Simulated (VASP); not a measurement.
# YRh (Pm-3m) in VASP: a series of runs, part 2 of 2

VASP 6.6.1. Earlier steps stand in the parts before.

**3. Electric field gradients, r2SCAN (19.56 Å³/atom)**

This run uses another cell than the first one, of 19.56 Å³/atom.

The input, POSCAR:

```
YRh
1.0
    3.3949104997      0.0000000000      0.0000000000
    0.0000000000      3.3949104997      0.0000000000
    0.0000000000      0.0000000000      3.3949104997
Y Rh
1 1
Direct
    0.5000000000      0.5000000000      0.5000000000
    0.0000000000      0.0000000000      0.0000000000
```

The input, INCAR.step1:

```
  PREC = Accurate
  ENCUT = 520
  ISMEAR = -1
  SIGMA = 0.08
  LREAL = False
  LASPH = True
  NELM = 100
  NBANDS = 20
  GGA = PE
  ALGO = Normal
  EDIFF = 1E-4
  LWAVE = True
  LCHARG = False
```

The input, INCAR.step2:

```
  PREC = Accurate
  ENCUT = 520
  EDIFF = 1E-8
  ISMEAR = -1
  SIGMA = 0.08
  LREAL = False
  LASPH = True
  NELM = 100
  ALGO = Normal
  ISIF = 2
  LWAVE = False
  LCHARG = False
  METAGGA = R2SCAN
  LMIXTAU = True
  LEFG = True
  NBANDS = 20
  ISTART = 1
```

The input, KPOINTS:

```
regular mesh
0
Gamma
  12 12 12
```

Potentials or basis: VASP PAW PBE potentials, release 64 (Y_sv, Rh_pv).

Launch:

```sh
> cat potpaw_PBE.64/Y_sv/POTCAR potpaw_PBE.64/Rh_pv/POTCAR > POTCAR
> cp INCAR.step1 INCAR
> mpirun -np 1 vasp_std > vasp.out
> cp INCAR.step2 INCAR
> mpirun -np 1 vasp_std > vasp.out
```

OUTCAR:

```text
PREC = Accurate
   ENCUT = 520
   EDIFF = 1E-8
   ISMEAR = -1
   LREAL = False
   LASPH = True
   NELM = 100
   ISIF = 2
   METAGGA = R2SCAN
   ISTART = 1

 ion  position               nearest neighbor table
   1  0.500  0.500  0.500-   2 2.94   2 2.94   2 2.94   2 2.94   2 2.94   2 2.94   2 2.94   2 2.94

   2  0.000  0.000  0.000-   1 2.94   1 2.94   1 2.94   1 2.94   1 2.94   1 2.94   1 2.94   1 2.94

  LATTYP: Found a simple cubic cell.
 ALAT       =     3.3949104997

  Lattice vectors:

 A1 = (   3.3949104997,   0.0000000000,   0.0000000000)
 A2 = (   0.0000000000,   3.3949104997,   0.0000000000)
 A3 = (   0.0000000000,   0.0000000000,   3.3949104997)

Analysis of symmetry for initial positions (statically):
=====================================================================
 Subroutine PRICEL returns:
 Original cell was already a primitive cell.

 Routine SETGRP: Setting up the symmetry group for a
 simple cubic supercell.

 Subroutine GETGRP returns: Found 48 space group operations
 (whereof 48 operations were pure point group operations)
 out of a pool of 48 trial point group operations.

The static configuration has the point symmetry O_h .

Analysis of symmetry for dynamics (positions and initial velocities):
=====================================================================
 Subroutine PRICEL returns:
 Original cell was already a primitive cell.

 Routine SETGRP: Setting up the symmetry group for a
 simple cubic supercell.

 Subroutine GETGRP returns: Found 48 space group operations
 (whereof 48 operations were pure point group operations)
 out of a pool of 48 trial point group operations.

[... 155 lines left out ...]
 k-point     1 :       0.0000    0.0000    0.0000
  band No.  band energies     occupation
      1     -40.5504      2.00000
      2     -40.5504      2.00000
      3     -40.5504      2.00000
      4     -36.8472      2.00000
      5     -15.9916      2.00000
      6     -15.9916      2.00000
[... 541 lines left out ...]
     19      13.9387      0.00000
     20      17.9369      0.00000

 [... further k-points ...]

------------------------ aborting loop because EDIFF is reached ----------------------------------------

  FORCE on cell =-STRESS in cart. coord.  units (eV):
  Direction    XX          YY          ZZ          XY          YZ          ZX
  --------------------------------------------------------------------------------------
  -------------------------------------------------------------------------------------
  Total        0.6215829      0.6215829      0.6215829      0.0000000      0.0000000      0.0000000
  in kB       25.4521605     25.4521605     25.4521605      0.0000000      0.0000000      0.0000000
  external PRESSURE =      25.4521605 kB  Pullay stress =       0.0000000 kB

 VOLUME and BASIS-vectors are now :
 -----------------------------------------------------------------------------
  energy-cutoff  :      520.00
  volume of cell :       39.13
      direct lattice vectors                 reciprocal lattice vectors
     3.394910500  0.000000000  0.000000000     0.294558575  0.000000000  0.000000000
     0.000000000  3.394910500  0.000000000     0.000000000  0.294558575  0.000000000
     0.000000000  0.000000000  3.394910500     0.000000000  0.000000000  0.294558575

 POSITION                                       TOTAL-FORCE (eV/Angst)
 -----------------------------------------------------------------------------------
      1.69746      1.69746      1.69746         0.000000      0.000000      0.000000
      0.00000      0.00000      0.00000         0.000000      0.000000      0.000000
 -----------------------------------------------------------------------------------
    total drift:                               -0.000000      0.000000      0.000000

  FREE ENERGIE OF THE ION-ELECTRON SYSTEM (eV)
  ---------------------------------------------------
  free  energy   TOTEN  =       -46.2144876339 eV

  energy  without entropy=      -46.1921866638  energy(sigma->0) =      -46.20333715

 Electric field gradients (V/A^2)
---------------------------------------------------------------------
 ion       V_xx      V_yy      V_zz      V_xy      V_xz      V_yz
---------------------------------------------------------------------
   1      -0.000    -0.000     0.000     0.000    -0.000     0.000
   2      -0.000    -0.000     0.000    -0.000    -0.000     0.000
---------------------------------------------------------------------

 Electric field gradients after diagonalization (V/A^2)
 (convention: |V_zz| > |V_xx| > |V_yy|)
----------------------------------------------------------------------
 ion       V_xx      V_yy      V_zz     asymmetry (V_yy - V_xx)/ V_zz
----------------------------------------------------------------------
   1      -0.000    -0.000     0.000       0.517
   2      -0.000    -0.000     0.000       0.045
----------------------------------------------------------------------

           NMR quadrupolar parameters

 Cq : quadrupolar parameter    Cq=e*Q*V_zz/h
 eta: asymmetry parameters     (V_yy - V_xx)/ V_zz
 Q  : nuclear electric quadrupole moment in mb (millibarn)
----------------------------------------------------------------------
 ion       Cq(MHz)       eta       Q (mb)
----------------------------------------------------------------------
   1       0.000       0.517       1.000
   2       0.000       0.045       1.000
----------------------------------------------------------------------
```

OUTCAR.step1:

```text
PREC = Accurate
   ENCUT = 520
   ISMEAR = -1
   LREAL = False
   LASPH = True
[... 774 lines left out ...]
      1.69746      1.69746      1.69746         0.000000      0.000000      0.000000
      0.00000      0.00000      0.00000         0.000000      0.000000      0.000000
 -----------------------------------------------------------------------------------
    total drift:                               -0.000000      0.000000      0.000000

  FREE ENERGIE OF THE ION-ELECTRON SYSTEM (eV)
  ---------------------------------------------------
  free  energy   TOTEN  =       -15.3553963532 eV

  energy  without entropy=      -15.3318274301  energy(sigma->0) =      -15.34361189
```

OSZICAR.step1:

```text
N       E                     dE             d eps       ncg     rms          rms(c)
DAV:   1     0.201859402157E+03    0.20186E+03   -0.14882E+04  3368   0.133E+03
DAV:   2    -0.783405069145E+01   -0.20969E+03   -0.20457E+03  3660   0.374E+02
DAV:   3    -0.156564724659E+02   -0.78224E+01   -0.77327E+01  5304   0.621E+01
DAV:   4    -0.158480122096E+02   -0.19154E+00   -0.19088E+00  4048   0.695E+00
DAV:   5    -0.158525381537E+02   -0.45259E-02   -0.45253E-02  4348   0.843E-01    0.358E+01
DAV:   6    -0.154361229095E+02    0.41642E+00   -0.48553E-01  3964   0.503E+00    0.236E+01
DAV:   7    -0.154049485387E+02    0.31174E-01   -0.11059E+00  4280   0.819E+00    0.302E+00
DAV:   8    -0.153759868209E+02    0.28962E-01   -0.55128E-01  3812   0.445E+00    0.307E+00
DAV:   9    -0.153556877331E+02    0.20299E-01   -0.13313E-01  3708   0.175E+00    0.314E-01
DAV:  10    -0.153554304592E+02    0.25727E-03   -0.49322E-03  3784   0.415E-01    0.739E-02
DAV:  11    -0.153553963532E+02    0.34106E-04   -0.26700E-04  2616   0.109E-01
   1 F= -.15355396E+02 E0= -.15343612E+02  d E =-.235689E-01
```

Run time: 3.5 min. Hardware: 1 thread of Intel Xeon Platinum 8488C (Sapphire Rapids), shared host; peak memory 0.23 GiB.

What came out:

```
Free energy                             : -46.2145 eV
Pressure                                : 2.5 GPa
Band gap on the k mesh                  : zero (bands 13 and 14 overlap by 0.95 eV)
Largest electric field gradient by atom : zero within the noise of the run
```

Levels at points of the mesh, in eV from the Fermi level:
| k point | band 9 | band 10 | band 11 | band 12 | band 13 | band 14 | band 15 | band 16 | band 17 | band 18 |
| --- | --- | --- | --- | --- | --- | --- | --- | --- | --- | --- |
| (0.00, 0.00, 0.00) | -4.14 | -4.14 | -1.84 | -1.84 | -1.84 | 2.50 | 2.50 | 6.28 | 6.28 | 6.28 |
| (0.50, 0.00, 0.00) | -3.11 | -2.46 | -2.03 | -2.03 | -1.51 | 0.46 | 0.59 | 2.55 | 2.55 | 5.42 |
| (0.50, 0.50, 0.00) | -3.98 | -2.85 | -2.85 | -0.68 | 0.31 | 1.80 | 1.80 | 3.17 | 5.70 | 5.70 |
| (0.50, 0.50, 0.50) | -2.67 | -2.67 | -1.08 | -1.08 | -1.08 | -0.63 | -0.63 | 5.32 | 7.23 | 7.23 |

Caveat: the PAW data sets were made with another functional, which shifts forces and pressure a little.
